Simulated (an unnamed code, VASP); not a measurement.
## Be2C: VASP beside the unnamed code

One calculation is typed for both programs; each brings its own data sets and cutoff. How far apart do they land? The cell is taken from a series of VASP runs on this material, whose earlier steps may have relaxed, scaled or displaced it; both programs get it as it stands.

Main program and level: unnamed code; plane waves, with VASP 6.6.1 beside it; single point at LDA and band structure at LDA.

## 1. The structure

The structure is cubic, space group Fm-3m (No. 225). Conventional cell: a = 4.330 Å, b = 4.330 Å, c = 4.330 Å, α = 90.00°, β = 90.00°, γ = 90.00°. Nearest to Be lie 4 C at 1.87 Å. C has 8 Be at 1.87 Å nearest. Farther neighbours are not listed.

As a file:

```xyz
3
Lattice="0.0000 2.1650 2.1650 2.1650 0.0000 2.1650 2.1650 2.1650 0.0000" Properties=species:S:1:pos:R:3 pbc="T T T"
Be    1.0825    1.0825    1.0825
Be    3.2475    3.2475    3.2475
C     0.0000    0.0000    0.0000
```

## 2. VASP: single point, LDA

With cell and atoms fixed, the geometry can't cause a difference; cores, projectors, grids and the points listed under the comparison can.

Lines of VASP's logs that name or quote its potential files are left out.

INCAR reads:

```
SYSTEM = Be2C
PREC = Accurate
ENCUT = 520
EDIFF = 1E-08
NELM = 100
ISMEAR = 0
SIGMA = 0.02
LREAL = .FALSE.
ALGO = Normal
GGA = CA
NBANDS = 10
LORBIT = 11
LWAVE = .FALSE.
LCHARG = .FALSE.
KPAR = 4
```

POSCAR reads:

```
Be2C
1.0
    0.0000000000      2.1650000000      2.1650000000
    2.1650000000      0.0000000000      2.1650000000
    2.1650000000      2.1650000000      0.0000000000
Be C
2 1
Direct
    0.2500000000      0.2500000000      0.2500000000
    0.7500000000      0.7500000000      0.7500000000
    0.0000000000      0.0000000000      0.0000000000
```

KPOINTS reads:

```
Automatic mesh
0
Gamma
12 12 12
0 0 0
```

KPOINTS_OPT reads:

```
points round the band edges
26
Reciprocal
  0.0000000000   0.0000000000   0.0000000000 1
  0.5000000000   0.5000000000   0.0000000000 1
 -0.0000000000  -0.0027565636  -0.0027565636 1
  0.0000000000   0.0027565636   0.0027565636 1
 -0.0027565636   0.0000000000  -0.0027565636 1
  0.0027565636   0.0000000000   0.0027565636 1
 -0.0027565636  -0.0027565636   0.0000000000 1
  0.0027565636   0.0027565636   0.0000000000 1
 -0.0000000000  -0.0103371136  -0.0103371136 1
  0.0000000000   0.0103371136   0.0103371136 1
 -0.0103371136   0.0000000000  -0.0103371136 1
  0.0103371136   0.0000000000   0.0103371136 1
 -0.0103371136  -0.0103371136   0.0000000000 1
  0.0103371136   0.0103371136   0.0000000000 1
  0.5000000000   0.4972434364  -0.0027565636 1
  0.5000000000   0.5027565636   0.0027565636 1
  0.4972434364   0.5000000000  -0.0027565636 1
  0.5027565636   0.5000000000   0.0027565636 1
  0.4972434364   0.4972434364   0.0000000000 1
  0.5027565636   0.5027565636   0.0000000000 1
  0.5000000000   0.4896628864  -0.0103371136 1
  0.5000000000   0.5103371136   0.0103371136 1
  0.4896628864   0.5000000000  -0.0103371136 1
  0.5103371136   0.5000000000   0.0103371136 1
  0.4896628864   0.4896628864   0.0000000000 1
  0.5103371136   0.5103371136   0.0000000000 1
```

Potentials, in the order of the species: Be and C (LDA family, release 64).

Command:

```bash
$ mpirun -np 4 vasp_std
```

Numbers of over 12 decimals in the logs are rounded to 6 here.

What it wrote:

```text
[banner, memory and clock lines left out]
running    4 mpi-ranks, on    1 nodes
 distrk:  each k-point on    1 cores,    4 groups
 distr:  one band on    1 cores,    1 groups

 POSCAR found type information on POSCAR BeC
 POSCAR found :  2 types and       3 ions
 LDA part: xc-table for (Slater(with rela. corr.)+CA(PZ))
 , standard interpolation
 POSCAR, INCAR and KPOINTS ok, starting setup
 FFT: planning ... GRIDC
 FFT: planning ... GRID_SOFT
 FFT: planning ... GRID
 WAVECAR not read
 entering main loop
       N       E                     dE             d eps       ncg     rms          rms(c)
DAV:   1    -0.298565054470E+00   -0.29857E+00   -0.40722E+03  1440   0.731E+02
DAV:   2    -0.200438853294E+02   -0.19745E+02   -0.18723E+02  1934   0.109E+02
DAV:   3    -0.205942070184E+02   -0.55032E+00   -0.54859E+00  1832   0.161E+01
DAV:   4    -0.205961133304E+02   -0.19063E-02   -0.19058E-02  1720   0.101E+00
DAV:   5    -0.205961176007E+02   -0.42703E-05   -0.42702E-05  1708   0.456E-02    0.547E+00
DAV:   6    -0.194926766807E+02    0.11034E+01   -0.34562E+00  1540   0.953E+00    0.210E+00
DAV:   7    -0.194308326876E+02    0.61844E-01   -0.17766E-01  1840   0.287E+00    0.125E+00
DAV:   8    -0.194105415032E+02    0.20291E-01   -0.16640E-02  1500   0.961E-01    0.217E-01
DAV:   9    -0.194102874337E+02    0.25407E-03   -0.62068E-04  1662   0.152E-01    0.105E-01
DAV:  10    -0.194102851186E+02    0.23151E-05   -0.86594E-05  1846   0.651E-02    0.644E-03
DAV:  11    -0.194102843423E+02    0.77631E-06   -0.41719E-06  1714   0.122E-02    0.200E-03
DAV:  12    -0.194102843576E+02   -0.15244E-07   -0.11567E-07  1654   0.283E-03    0.255E-04
DAV:  13    -0.194102843558E+02    0.17307E-08   -0.12397E-09   956   0.255E-04
   1 F= -.19410284E+02 E0= -.19410284E+02  d E =-.270481E-16
 Start KPOINTS_OPT (optional k-point list driver)
k-point batch [1-26\26]
       N       E                     dE             ncg
DAV:   1     0.145352040763E+04   -0.39012E+04      528
DAV:   2     0.874453269025E+03   -0.57907E+03      784
DAV:   3     0.859033725485E+03   -0.15420E+02      672
DAV:   4     0.858988364139E+03   -0.45361E-01      724
DAV:   5     0.858988186368E+03   -0.17777E-03      644
DAV:   6     0.858988185193E+03   -0.11747E-05      690
DAV:   7     0.858988185186E+03   -0.73890E-08      718
```

Parts of OUTCAR (step 2):

```text
ion  position               nearest neighbor table
   1  0.250  0.250  0.250-   3 1.87   3 1.87   3 1.87   3 1.87   2 2.17   2 2.17   2 2.17   2 2.17
                             2 2.17   2 2.17
   2  0.750  0.750  0.750-   3 1.87   3 1.87   3 1.87   3 1.87   1 2.17   1 2.17   1 2.17   1 2.17
                             1 2.17   1 2.17
   3  0.000  0.000  0.000-   2 1.87   2 1.87   2 1.87   1 1.87   2 1.87   1 1.87   1 1.87   1 1.87

  LATTYP: Found a face centered cubic cell.
 ALAT       =     4.3300000000

 Subroutine GETGRP returns: Found 48 space group operations
 (whereof 48 operations were pure point group operations)

The static configuration has the point symmetry O_h .

 Found     72 irreducible k-points:

   k-points           NKPTS =     72   k-points in BZ     NKDIM =     72   number of bands    NBANDS=     10

   dimension x,y,z NGX =    24 NGY =   24 NGZ =   24
   dimension x,y,z NGXF=    48 NGYF=   48 NGZF=   48

   ENCUT  =  520.0 eV  38.22 Ry    6.18 a.u.   5.69  5.69  5.69*2*pi/ulx,y,z

   NELECT =       8.0000    total number of electrons

 k-points in reciprocal lattice and weights: Automatic mesh
   0.00000000  0.00000000  0.00000000       0.001
   0.08333333  0.00000000  0.00000000       0.005
   0.16666667  0.00000000  0.00000000       0.005
   0.25000000  0.00000000  0.00000000       0.005
   0.33333333  0.00000000  0.00000000       0.005
   0.41666667  0.00000000  0.00000000       0.005
   0.50000000  0.00000000  0.00000000       0.002
   0.08333333  0.08333333  0.00000000       0.003
   0.16666667  0.08333333  0.00000000       0.014
[...]
-0.33333333  0.50000000  0.16666667       0.007
  -0.25000000  0.50000000  0.25000000       0.003

 average (electrostatic) potential at core
       1 -29.1996       2 -29.1996       3 -50.4326

 E-fermi :   7.6276

 k-point     1 :       0.0000    0.0000    0.0000
  band No.  band energies     occupation
      1      -7.3392      2.00000
      2       7.5231      2.00000
      3       7.5231      2.00000
      4       7.5231      2.00000
      5      11.5459      0.00000
      6      11.5459      0.00000
      7      11.5459      0.00000
      8      14.3866      0.00000
      9      20.5391      0.00000
    ...

 k-point     2 :       0.0833    0.0000    0.0000
  band No.  band energies     occupation
      1      -7.2293      2.00000
      2       6.5485      2.00000
      3       7.2996      2.00000
      4       7.2996      2.00000
      5      11.8686      0.00000
      6      11.8686      0.00000
      7      12.2025      0.00000
      8      14.6202      0.00000
      9      19.7665      0.00000
    ...

 k-point     3 :       0.1667    0.0000    0.0000
  band No.  band energies     occupation
      1      -6.9022      2.00000
      2       4.6834      2.00000
      3       6.8242      2.00000
      4       6.8242      2.00000
      5      12.5182      0.00000
      6      12.5182      0.00000
      7      13.1059      0.00000
      8      15.2814      0.00000
      9      18.8135      0.00000
    ...

  Total       -1.0230340     -1.0230340     -1.0230340      0.0000000      0.0000000     -0.0000000
  in kB      -80.7601226    -80.7601226    -80.7601226      0.0000000      0.0000000     -0.0000000
  external PRESSURE =     -80.7601226 kB  Pullay stress =       0.0000000 kB

  energy-cutoff  :      520.00
  volume of cell :       20.30
      direct lattice vectors                 reciprocal lattice vectors
     0.000000000  2.165000000  2.165000000    -0.230946882  0.230946882  0.230946882
     2.165000000  0.000000000  2.165000000     0.230946882 -0.230946882  0.230946882
     2.165000000  2.165000000  0.000000000     0.230946882  0.230946882 -0.230946882

 POSITION                                       TOTAL-FORCE (eV/Angst)
 -----------------------------------------------------------------------------------
      1.08250      1.08250      1.08250        -0.000000     -0.000000      0.000000
      3.24750      3.24750      3.24750         0.000000      0.000000     -0.000000
      0.00000      0.00000      0.00000        -0.000000     -0.000000     -0.000000
 -----------------------------------------------------------------------------------
    total drift:                               -0.000000      0.000000     -0.000000

  FREE ENERGIE OF THE ION-ELECTRON SYSTEM (eV)
  ---------------------------------------------------
  free  energy   TOTEN  =       -19.4102843558 eV

  energy  without entropy=      -19.4102843558  energy(sigma->0) =      -19.41028436

 total charge
# of ion       s       p       d       tot
------------------------------------------
    1        0.423   0.843   0.000   1.266
    2        0.423   0.843   0.000   1.266
    3        0.795   1.701   0.000   2.496
--------------------------------------------------
tot          1.642   3.386   0.000   5.028

[... 3 further parts left out ...]
```

The run ends at a pressure of -8.08 GPa.

## 3. The unnamed code: single point, LDA

The unnamed code runs on its default PAW (the set named soft_2) files.

The same cell, functional (in two slightly different forms), mesh and smearing now go to the unnamed code, which takes its cutoff from its data sets.

input.yaml reads:

```yaml
crystal:
  lattice:
    - [0.0, 2.165, 2.165]
    - [2.165, 0.0, 2.165]
    - [2.165, 2.165, 0.0]
  atoms:
    - { symbol: Be, position: [0.25, 0.25, 0.25] }
    - { symbol: Be, position: [0.75, 0.75, 0.75] }
    - { symbol: C, position: [0.0, 0.0, 0.0] }
hamiltonian:
  xc: lda
  pseudopotentials: { kind: paw }
kpoints:
  mp_grid: { grid: [12, 12, 12] }
scf:
  occupations: { method: gaussian, width: 0.02 }
  n_extra_bands: 4
output:
  forces: true
  stress: true
  eigenvalues: true
  write_density: true
  write_potential: true
  elf: true
  volumetric_format: npy
```

Command:

```bash
$ dft run input.yaml --threads 2 --pin off --max-ram 4608MiB --backend cpu --events-out ev --progress --plain --runs-dir out
```

What it wrote:

```text
scf.n_extra_bands = 4 over 4 filled bands (N_el = 8.0): the run solves 8 bands
Engine: dft, x86_64-unknown-linux-gnu
Pseudopotentials: kind: paw
Pseudopotential: Be, paw, valence charge 2, recommended cutoff 420 eV (normal), Be.paw
Pseudopotential: C, paw, valence charge 4, recommended cutoff 420 eV (normal), C.paw
Functional definition: SPW92
  exchange = slater_x
  correlation = pw_c
Crystal: 3 atoms, lattice volume = 20.296 Å³
Basis set: ecut = 420 eV, 411 PW (Γ)
Bands: 8, of which v1, the nominal top of the filled ones, is band 4 counted from 1 (3 counted from 0)
Symmetry: 48 space group operations
Space group: Fm-3m (ITA 225), of the structure as read, at distance tolerance 2.7e-5 Å
k-points: 72 of 1728
Non-local potential: Be, projectors of the file, l = 0: 2, l = 1: 2, l = 2: 1
Non-local potential: C, projectors of the file, l = 0: 2, l = 1: 2, l = 2: 1
PAW form: soft (Blöchl's): semilocal exchange-correlation on the pseudo side does not see the compensation charge
PAW frozen core: Be, regenerated for the run's functional, and the local potential with it (the file was generated under x = pbe(κ = 0.804, μ = 0.219515), c = pbe(β = 0.066725))
PAW frozen core: C, regenerated for the run's functional, and the local potential with it (the file was generated under x = pbe(κ = 0.804, μ = 0.219515), c = pbe(β = 0.066725))
PAW one-centre angular grid: Be, 110 points (default); XC on 64 Gauss nodes
PAW one-centre angular grid: C, 110 points (default); XC on 64 Gauss nodes
Initial density: superposition of atomic densities (neutral atoms: chi_scale 0, normalization atom), corrected by the library's trained network
Initial wavefunctions: pseudopotential atomic-orbital guess
Functional: x = slater, c = lda
SCF iter   1: F=—  HF=-420.334257 eV  |F-HF|=—  |Δ(HF+E_count)|=         —  Δρ=4.48e-3  dr2=2.50e-3  ethr=1.77e-3  ⟨swp⟩=6.0  Hψ=4376  notcnv=0
preconditioner: auto → none  [insulator: Δε(μ)=1.161 eV  Ē_g=13.786 eV  σ=0.020 eV  W_gap=1.00  n_scr=0 (ndim 8)  ℏωp=23.3 eV  f_vac=0.000  D(μ)=0.00/eV (n_scr^D=0)  ε∞_Penn≈3.9]
SCF iter   2: F=—  HF=-420.333259 eV  |F-HF|=—  |Δ(HF+E_count)|=   9.98e-4  Δρ=2.24e-3  dr2=3.82e-4  ethr=3.12e-5  ⟨swp⟩=1.9  Hψ=1334  notcnv=0
SCF iter   3: F=—  HF=-420.333063 eV  |F-HF|=—  |Δ(HF+E_count)|=   1.96e-4  Δρ=6.21e-4  dr2=6.99e-5  ethr=4.78e-6  ⟨swp⟩=2.4  Hψ=880  notcnv=0
SCF iter   4: F=—  HF=-420.333032 eV  |F-HF|=—  |Δ(HF+E_count)|=   3.10e-5  Δρ=2.49e-5  dr2=7.71e-8  ethr=8.73e-7  ⟨swp⟩=2.3  Hψ=806  notcnv=0
iter 5 did not close the SCF: its close was put off for the readings that it lacked (scf_convergence_deferred on its scf_iter line)
SCF iter   5: F=-420.333031 eV  HF=-420.333031 eV  |F-HF|=5.51e-9  |Δ(HF+E_count)|=   4.66e-8  Δρ=6.50e-6  dr2=6.79e-9  ethr=9.64e-10  ⟨swp⟩=2.0  Hψ=839  notcnv=0
SCF iter   6: F=-420.333031 eV  HF=-420.333031 eV  |F-HF|=8.15e-11  |Δ(HF+E_count)|=   2.61e-9  Δρ=8.72e-7  dr2=1.19e-10  ethr=8.49e-11  ⟨swp⟩=4.2  Hψ=2537  notcnv=0
SCF 1 converged in 6 iterations: F = -420.333031 eV  dr2 = 1.19e-10
  greatest PAW one-centre occupation: 0.614 electrons in one spin orbital (limit 2), on the C atom at site 2 (counted from 0), in its partial waves of l = 0
SCF converged after 6 iterations
Free energy (F): -420.333031 eV
Harris-Foulkes:  -420.333031 eV  (|F-HF|=8.15e-11)
Internal energy: -420.333031 eV  (E = F + TS)
E sigma→0 (E₀):  -420.333031 eV
Fermi energy:    9.947492 eV
--- Per-component energies (eV) ---
  E_band       = 23.776570
  E_kinetic    = 135.629611
  E_local      = -89.224801  (includes V_loc(G=0)·N_el)
  E_nonlocal   = 36.770066
  E_hartree    = 27.310663
  E_xc         = -88.765521
  E_vxc        = -103.353259  (∫ρ·V_xc dr)
  E_paw        = -202.044080  (= ΣΔE_a)
  E_vpaw       = -10.666467  (= ΣTr[D̂ρ^β])
  E_aug_tail   = 0.000009  (compensation charges beyond the density's cutoff)
  E_ewald      = -240.132385
  E_core_change = 0.123407  (= ΣΔE_core)
  E_smearing   = -0.000000  (= −TS)
  E_closure    = -0.000000  (closes the sum)
  Σ components = -420.333031   (vs F -420.333031, Δ=0.00e0)
--- Forces (eV/Å), atoms counted from 1 ---
  atom   1  Be     0.00000000     0.00000000     0.00000000
  atom   2  Be     0.00000000    -0.00000000     0.00000000
  atom   3  C     -0.00000000     0.00000000     0.00000000
  max |Σ_I F_I| component: 4.63e-17 eV/Å
--- Stress (GPa, compression-positive) ---
       -8.654530       0.000000       0.000000
        0.000000      -8.654530       0.000000
        0.000000       0.000000      -8.654530
  P = ⅓ Tr σ = -8.6545 GPa (-86.545 kbar)
--- Band table (eV; the first three rows and the last of 72) ---
  k-point 0: bands = ["-5.5069", "9.3550", "9.3550", "9.3550", "13.3844", "13.3844", "13.3844", "16.2031"]
  k-point 1: bands = ["-5.3971", "8.3821", "9.1325", "9.1325", "13.7068", "13.7068", "14.0395", "16.4383"]
  k-point 2: bands = ["-5.0701", "6.5169", "8.6574", "8.6574", "14.3558", "14.3558", "14.9380", "17.1047"]
  k-point 71: bands = ["-1.5776", "3.0827", "3.4967", "3.4967", "15.0346", "17.4652", "18.8561", "18.8561"]
```

It took 0.73 s on 2 threads of Intel Xeon Platinum 8488C (Sapphire Rapids), shared host; peak memory 0.32 GiB; 1.2 s of CPU time.

In the SCF lines HF is the Harris–Foulkes energy and dr2 the Hartree energy of the density residual, in eV; the loop may stop once dr2 is under the threshold and the program's other checks hold. Hψ counts applications of the Hamiltonian.

The run ends at a pressure of -8.65 GPa.

## 4. Differences

Known differences besides the potentials themselves: the two LDA forms differ slightly; the cutoff is 420 eV in the unnamed code and 520 eV in VASP; VASP's log shows a relativistic correction to its local exchange, the unnamed code's none. Total energies have different zeros and are not compared.

Compared:

| quantity | unnamed code | VASP | difference |
| --- | --- | --- | --- |
| pressure (GPa) | -8.65 | -8.08 | -0.58 |
| pressure without the unnamed code's Pulay correction (GPa) | -9.02 | -8.08 | -0.94 |
| gap on the k mesh (eV) | 1.185 | 1.177 | +0.008 |

A gap on the mesh is an upper bound, since the band edges may lie between its points. The unnamed code's pressure holds a Pulay correction of 0.36 GPa; VASP's holds none.

[end of part 1 of 2]

[Lines on the potential files, build, host, timing and source positions are cut from VASP's logs without a mark.]

[Logs are printed without paths, hosts, clocks, repeated set-up lines and the standing remarks that a program may print on its own settings, such as how far it seeks lower states.]

[Hosts, paths, dates, database ids (printed as entryN), source tags and the programs' standing remarks are cut or masked in the printed files.]
